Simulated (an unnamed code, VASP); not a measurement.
# Cross-check of Ga8Se5S3 (GaS0.37Se0.63, 2H beta-epsilon mixed) between VASP and the unnamed code, part 3 of 3

Wanted: the spread between two codes on one cell, functional and k mesh. The cell is invented: As first built, before any earlier steps moved the atoms or strained the cell (in the runner's words): 2x2x1 conventional cells of the GaSe type (32 atoms: 6 S, 16 Ga, 10 Se); Se/S share their sites, the best of 600 random draws by like-pair counts in two shells; start lattice by linear mixing of the end members' cells; atoms moved at random by 0.02 A. It may not be a known or stable phase. Of the first pair: The structure shown is the end of the unnamed-code relaxation below.

VASP 6.6.1 and the unnamed code.

So far. Step 3 (VASP: single point, PBE, relaxed cell): The run ends at a pressure of 0.07 GPa, with forces up to 0.029 eV/Å. Step 6 (VASP: single point, PBEsol, start cell, pair 2): The run ends at a pressure of -0.99 GPa, with forces up to 0.17 eV/Å.

**9. VASP: single point, PBEsol, relaxed cell, pair 3**

Level of this step: PBEsol; plane waves and PAW (S, Ga_d, Se); invented cell (VASP).

The same cell, functional and mesh now go to VASP, with its own data sets.

File INCAR:

```
SYSTEM = Ga8Se5S3
PREC = Accurate
ENCUT = 500
EDIFF = 1E-06
NELM = 120
ISMEAR = 0
SIGMA = 0.01
LREAL = Auto
ALGO = Normal
GGA = PS
NBANDS = 176
LORBIT = 11
LWAVE = .FALSE.
LCHARG = .FALSE.
ISIF = 2
LASPH = .TRUE.
GGA_COMPAT = .FALSE.
EFERMI = MIDGAP
KPAR = 4
```

File POSCAR:

```
Ga8Se5S3
1.0
    7.3603460000     -0.0006770000     -0.0097370000
   -3.6807540000      6.3752650000      0.0003910000
   -0.0198780000     -0.0105790000     16.4742820000
S Ga Se
6 16 10
Direct
    0.1639500000      0.3318200000      0.6123000000
    0.3344300000      0.1669800000      0.1110900000
    0.3368100000      0.1681100000      0.3859200000
    0.1639400000      0.8317000000      0.6123000000
    0.8346800000      0.1671700000      0.1119300000
    0.8346800000      0.6670300000      0.1119400000
    0.1665800000      0.3291800000      0.1747500000
    0.3269000000      0.1632200000      0.6754400000
    0.1711700000      0.3312900000      0.3224700000
    0.3312500000      0.1653600000      0.8230900000
    0.1665800000      0.8369000000      0.1747500000
    0.3267400000      0.6631500000      0.6756300000
    0.1711700000      0.8393100000      0.3224800000
    0.3309000000      0.6651900000      0.8232600000
    0.6675500000      0.3335200000      0.1747300000
    0.8356900000      0.1680000000      0.6756600000
    0.6651800000      0.3323100000      0.3226200000
    0.8329000000      0.1666000000      0.8231100000
    0.6726000000      0.8360500000      0.1747600000
    0.8356900000      0.6672400000      0.6756500000
    0.6701900000      0.8348200000      0.3223200000
    0.8329000000      0.6657900000      0.8231100000
    0.1660900000      0.3325800000      0.8964500000
    0.3341800000      0.6668600000      0.1024700000
    0.1660800000      0.8329600000      0.8964500000
    0.3365100000      0.6679500000      0.3944800000
    0.6638800000      0.3317300000      0.6027400000
    0.6655100000      0.3324800000      0.8957500000
    0.8365400000      0.1679900000      0.3953700000
    0.6641600000      0.8318700000      0.6031700000
    0.6659100000      0.8326800000      0.8953700000
    0.8365400000      0.6679500000      0.3953700000
```

File KPOINTS:

```
Automatic mesh
0
Gamma
3 3 1
0 0 0
```

The projector-augmented-wave data sets are S, Ga_d and Se (PBE family, release 64).

Started as:

```bash
mpirun -np 4 vasp_std
```

What it wrote:

```text
[banner, memory and clock lines left out]
running    4 mpi-ranks, on    1 nodes
[...]
[... a notice as in an earlier step ...]

 LDA part: xc-table for (Slater+PW92), standard interpolation
 POSCAR, INCAR and KPOINTS ok, starting setup
[...]
entering main loop
       N       E                     dE             d eps       ncg     rms          rms(c)
DAV:   1     0.404180419201E+04    0.40418E+04   -0.12003E+05  1848   0.239E+03
DAV:   2     0.910273710296E+03   -0.31315E+04   -0.30365E+04  1784   0.709E+02
DAV:   3    -0.193812836216E+02   -0.92965E+03   -0.87502E+03  2224   0.244E+02
DAV:   4    -0.130826588396E+03   -0.11145E+03   -0.10934E+03  2128   0.822E+01
[...]
DAV:  17    -0.137093091271E+03    0.31426E-05   -0.26797E-05  2752   0.393E-02    0.727E-03
DAV:  18    -0.137093092924E+03   -0.16536E-05   -0.18589E-05  1976   0.152E-02    0.824E-03
DAV:  19    -0.137093092916E+03    0.84401E-08   -0.10818E-06  1040   0.139E-02
   1 F= -.13709309E+03 E0= -.13709309E+03  d E =0.000000E+00
```

Parts of OUTCAR (step 9):

```text
  Total        0.1865036      0.1926979      0.2184963     -0.0116219     -0.0002119      0.0035996
  in kB        0.3865616      0.3994005      0.4528722     -0.0240884     -0.0004391      0.0074609
  external PRESSURE =       0.4129448 kB  Pullay stress =       0.0000000 kB

 POSITION                                       TOTAL-FORCE (eV/Angst)
 -----------------------------------------------------------------------------------
     -0.02679      2.10885     10.08574         0.000841      0.003260      0.007763
      1.84470      1.06314      1.82694         0.001421     -0.000577      0.007965
      1.85260      1.06744      6.35454         0.000803      0.000952     -0.009320
     -1.86680      5.29572     10.08593         0.002496      0.002101      0.007117
      5.52600      1.06400      1.83590         0.000481     -0.002463      0.005021
      3.68614      4.25074      1.83626        -0.000881      0.000751      0.004025
      0.01098      2.09665      2.87739        -0.002617     -0.013907      0.004241
      1.79190      1.03320     11.12427        -0.013120     -0.007687      0.005782
      0.03406      2.10853      5.31092         0.011967     -0.004827     -0.014354
      1.81310      1.04528     13.55666         0.000518      0.000296     -0.022312
     -1.85781      5.33350      2.87759        -0.012960      0.004712      0.005963
     -0.04940      4.22039     11.12760        -0.012392     -0.008265      0.003110
     -1.83583      5.34730      5.31129         0.001939      0.013186     -0.016446
     -0.02923      4.23183     13.55966         0.001866      0.001210     -0.024583
[...]
-----------------------------------------------------------------------------------
    total drift:                                0.007501      0.011278      0.028095

  FREE ENERGIE OF THE ION-ELECTRON SYSTEM (eV)
  ---------------------------------------------------
  free  energy   TOTEN  =      -137.0930929157 eV

  energy  without entropy=     -137.0930929157  energy(sigma->0) =     -137.09309292

[... 1 part as in an earlier step ...]

[... 2 further parts left out ...]
[key lines of the parts left out:]
E-fermi :   3.6671
```

The run ends at a pressure of 0.04 GPa, with forces up to 0.029 eV/Å.

**10. Side by side**

What differs besides the data sets and the points named for the pairs above, as far as they apply: the data sets hold 404 valence electrons in the unnamed code (on its default PAW (the set named soft_2) files) and 304 in VASP; the cutoff is 420 eV in the unnamed code and 500 eV in VASP (PREC = Accurate, projectors in real space). Total energies have different zeros and are not compared.

Both answers:

```csv
quantity,unnamed code,VASP,difference
pressure (GPa),0.00,0.04,-0.04
gap on the k mesh (eV),1.372,1.374,-0.002
```

The largest component of a force difference here is 29 meV/Å. A gap on the mesh is an upper bound, since the band edges may lie between its points.

**11. Results**

```json
{"r.m.s. force difference (single point, PBE, relaxed cell)": "12 meV/Å", "r.m.s. force difference (single point, PBEsol, start cell, pair 2)": "11 meV/Å", "difference in gap on the k mesh (single point, PBEsol, relaxed cell, pair 3)": "-0.0019 eV", "r.m.s. force difference (single point, PBEsol, relaxed cell, pair 3)": "12 meV/Å"}
```

**Reading.** The r.m.s. force difference is 12 meV/Å (single point, PBE, relaxed cell), at about the 12 meV/Å picked in this series as the mark of a large difference. The data sets hold unlike numbers of valence electrons (532 in the unnamed code and 304 in VASP and 404 in the unnamed code and 304 in VASP), so part of the differences may come from the potentials. What causes the difference of the single point, PBE, relaxed cell pair stays open here. 1 further pair of this series is not shown here. How closely two codes agree says nothing of how well the functional describes the real material.

[Lines on the potential files, build, host, timing and source positions are cut from VASP's logs without a mark.]

[Logs are printed without paths, hosts, clocks, repeated set-up lines and the standing remarks that a program may print on its own settings, such as how far it seeks lower states.]

[Hosts, paths, dates, database ids (printed as entryN), source tags and the programs' standing remarks are cut or masked in the printed files.]

[VASP runs that did not converge can be left out without a line of their own.]
